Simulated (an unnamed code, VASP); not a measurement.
# BaF2 (Frankdicksonite) in two plane-wave programs, part 2 of 2

Aim: how closely do two programs agree when they are given the same cell, functional and k mesh?  The cell comes out of the VASP series on this material, whose earlier steps may have relaxed, scaled or displaced it; both programs get it as it stands.

VASP 6.6.1 and the unnamed code.

So far. Step 4 (Comparison): A further unnamed-code single point at VASP's end cell gives -1.53 GPa where VASP has 0.00 GPa.

## (5) the unnamed code: relaxation of cell and atoms, r2SCAN with rVV10

Level of this step: the unnamed code beside VASP: Kohn-Sham DFT, plane waves, r2SCAN with rVV10 (unnamed code).

The relaxed volume is the usual yardstick between codes: its relative difference is about their pressure difference at one cell divided by the bulk modulus. The cell compared in this pair holds 59.64 Å³, against 56.46 Å³ for the pair before.

The cell comes out of the VASP series on this material, whose earlier steps may have relaxed, scaled or displaced it; both programs get it as it stands.

Contents of input.yaml:

```yaml
crystal:
  lattice:
    - [0.0, 3.1009719075, 3.1009719075]
    - [3.1009719075, 0.0, 3.1009719075]
    - [3.1009719075, 3.1009719075, 0.0]
  atoms:
    - { symbol: Ba, position: [0.0, 0.0, 0.0] }
    - { symbol: F, position: [0.75, 0.75, 0.75] }
    - { symbol: F, position: [0.25, 0.25, 0.25] }
hamiltonian:
  xc: r2scan
  pseudopotentials: { kind: paw }
  dispersion: rvv10
kpoints:
  mp_grid: { grid: [6, 6, 6] }
scf:
  occupations: { method: gaussian, width: 0.03 }
relax:
  f_tol: 0.01
  max_steps: 60
  cell: { stress_tol: 0.05 }
output:
  forces: true
  stress: true
```

Launch:

```bash
$ dft run input.yaml --threads 4 --pin off --max-ram 9216MiB --backend cpu --events-out ev --progress --plain --runs-dir out
```

Numbers of over 12 decimals in the logs are rounded to 6 here.

Log:

```text
[...]
Crystal: 3 atoms, lattice volume = 59.638 Å³
Basis set: ecut = 500 eV, 1459 PW (Γ), exchange–correlation on 144×144×144 points (64 copies of the dense FFT grid, shifted against one another)
Bands: 16, of which v1, the nominal top of the filled ones, is band 12 counted from 1 (11 counted from 0)
Symmetry: 48 space group operations
[...]
k-points: 16 of 216
[...]
-0.000000      -0.000000       0.013199
  P = ⅓ Tr σ = 0.0132 GPa (0.132 kbar)
--- Relaxed structure (4 steps of the walk, 3 accepted, 1 SCFs on fresh bases) ---
[...]
cell:  # Å, volume = 58.5077 Å³
    - [0, 3.081256, 3.081256]
    - [3.081256, 0, 3.081256]
    - [3.081256, 3.081256, 0]
  atoms:
    - { symbol: Ba, position: [0, 0, 0] }
    - { symbol: F, position: [0.750000, 0.750000, 0.750000] }
    - { symbol: F, position: [0.25, 0.25, 0.25] }
[key lines of the parts left out:]
SCF converged after 6 iterations
Free energy (F): -7587.836231 eV
Fermi energy:    6.400717 eV
```

Run time: 7.3 s. Hardware: 4 threads of Arm Neoverse V2, shared host; peak memory 0.67 GiB.

## (6) VASP: relaxation of cell and atoms, r2SCAN with rVV10

The same cell, functional, mesh and smearing now go to VASP, with its own data sets and cutoff.

Contents of INCAR:

```
SYSTEM = BaF2
PREC = Accurate
ENCUT = 520
EDIFF = 1E-06
NELM = 100
ISMEAR = 0
SIGMA = 0.03
LREAL = .FALSE.
ALGO = Normal
METAGGA = R2SCAN
LUSE_VDW = .TRUE.
IVDW_NL = 2
BPARAM = 11.95
CPARAM = 0.0093
LASPH = .TRUE.
NBANDS = 18
LORBIT = 11
LWAVE = .FALSE.
LCHARG = .FALSE.
KPAR = 4
IBRION = 2
NSW = 50
ISIF = 3
EDIFFG = -0.006
```

Contents of POSCAR:

```
BaF2
1.0
    0.0000000000      3.1009719075      3.1009719075
    3.1009719075      0.0000000000      3.1009719075
    3.1009719075      3.1009719075      0.0000000000
Ba F
1 2
Direct
    0.0000000000      0.0000000000      0.0000000000
    0.7500000000      0.7500000000      0.7500000000
    0.2500000000      0.2500000000      0.2500000000
```

Contents of KPOINTS:

```
Automatic mesh
0
Gamma
6 6 6
0 0 0
```

The projector-augmented-wave data sets are Ba_sv and F (PBE family, release 64).

Launch:

```bash
$ mpirun -np 4 vasp_std
```

Log:

```text
[banner, memory and clock lines left out]
running    4 mpi-ranks, on    1 nodes
[...]
|                                                                             |
|               ----> ADVICE to this user running VASP <----                  |
|                                                                             |
|     You have switched on vdW-DFT.                                           |
|     This routine was written and supplied by Jiri Klimes. We recommend      |
|     that you carefully read and cite the following publications:            |
|       J. Klimes, D.R. Bowler, A. Michelides                                 |
|          J. Phys.: Cond Matt. 22 022201 (2010)                              |
|       J. Klimes, D.R. Bowler, A. Michelides                                 |
|          Phys. Rev. B. 83, 195131 (2011)                                    |
|     and references therein.                                                 |
|                                                                             |

[...]
DAV:  13    -0.443117732379E+02    0.71690E-04   -0.43252E-04   618   0.150E-01    0.196E-02
Total rVV10 correction in eV:      0.7484055    24.4280730
Total rVV10 correction in eV:      0.7484055    24.4280730
Total rVV10 correction in eV:      0.7484055    24.4280730
Total rVV10 correction in eV:      0.7484055    24.4280730
DAV:  14    -0.443117725719E+02    0.66601E-06   -0.12809E-05   666   0.268E-02    0.608E-03
Total rVV10 correction in eV:      0.7484032    24.4280730
Total rVV10 correction in eV:      0.7484032    24.4280730
Total rVV10 correction in eV:      0.7484032    24.4280730
Total rVV10 correction in eV:      0.7484032    24.4280730
DAV:  15    -0.443117723030E+02    0.26889E-06   -0.82080E-07   386   0.777E-03
Total rVV10 correction in eV:      0.7484255    24.4280730
Total rVV10 correction in eV:      0.7484255    24.4280730
Total rVV10 correction in eV:      0.7484255    24.4280730
Total rVV10 correction in eV:      0.7484255    24.4280730
Total rVV10 correction in eV:      0.7484159    24.4280730
Total rVV10 correction in eV:      0.7484159    24.4280730
Total rVV10 correction in eV:      0.7484159    24.4280730
Total rVV10 correction in eV:      0.7484159    24.4280730
   1 F= -.44311772E+02 E0= -.44311772E+02  d E =-.443118E+02
[...]
reached required accuracy - stopping structural energy minimisation
```

Hardware: 4 MPI ranks of AMD EPYC 7R43 (Zen 3), shared host.

Parts of OUTCAR (step 6):

```text
  Total       -0.0005750     -0.0005750     -0.0005750     -0.0000000     -0.0000000      0.0000000
  in kB       -0.0154479     -0.0154479     -0.0154479     -0.0000000     -0.0000000      0.0000000
  external PRESSURE =      -0.0154479 kB  Pullay stress =       0.0000000 kB

 POSITION                                       TOTAL-FORCE (eV/Angst)
 -----------------------------------------------------------------------------------
      0.00000      0.00000      0.00000         0.000000     -0.000000      0.000000
      4.65146      4.65146      4.65146         0.000000      0.000000      0.000000
      1.55049      1.55049      1.55049        -0.000000     -0.000000     -0.000000
 -----------------------------------------------------------------------------------
    total drift:                                0.000000      0.000000      0.000000

  FREE ENERGIE OF THE ION-ELECTRON SYSTEM (eV)
  ---------------------------------------------------
  free  energy   TOTEN  =       -44.3117723030 eV

  energy  without entropy=      -44.3117723030  energy(sigma->0) =      -44.31177230

[... 2 parts as in an earlier step ...]

[... 2 further parts left out ...]
[key lines of the parts left out:]
E-fermi :  -2.4870
```

## (7) Side by side

What differs besides the data sets and the points named for the pairs above, as far as they apply: VASP keeps PBE cores, the unnamed code makes them for the functional; the cutoff is 500 eV in the unnamed code and 520 eV in VASP. Total energies have different zeros and are not compared.

The two programs side by side:

| quantity | unnamed code | VASP | difference |
| --- | --- | --- | --- |
| volume (Å³) | 58.51 | 59.64 | -1.90 % |
| edge a after relaxation, in the typed setting (Å) | 4.358 | 4.385 | -0.63 % |

The walks stopped with 0.01 GPa left in the unnamed code and 0.00 GPa in VASP; each walk ends within a tolerance, so the volume difference is uncertain by about these residues over the bulk modulus, most in soft cells.

A further unnamed-code single point at VASP's end cell gives -1.16 GPa where VASP has 0.00 GPa.

## (8) Outcome

```
difference in volume (relaxation of cell and atoms, LDA)               : -2.2 %
difference in volume (relaxation of cell and atoms, r2SCAN with rVV10) : -1.9 %
```

In words: The difference in volume is -2.2 % (relaxation of cell and atoms, LDA), beyond the 1.2 % picked in this series as the mark of a large difference, as far as the stopping tolerances let one tell. A pressure difference of -1.53 GPa at VASP's end cell goes with -2.2 % of volume. A pressure difference of -1.16 GPa at VASP's end cell goes with -1.9 % of volume. Differences of this kind measure data sets and numerical settings, not the functional's error against experiment.

[Lines on the potential files, build, host, timing and source positions are cut from VASP's logs without a mark.]

[Logs are printed without paths, hosts, clocks, repeated set-up lines and the standing remarks that a program may print on its own settings, such as how far it seeks lower states.]

[Hosts, paths, dates, database ids (printed as entryN), source tags and the programs' standing remarks are cut or masked in the printed files.]
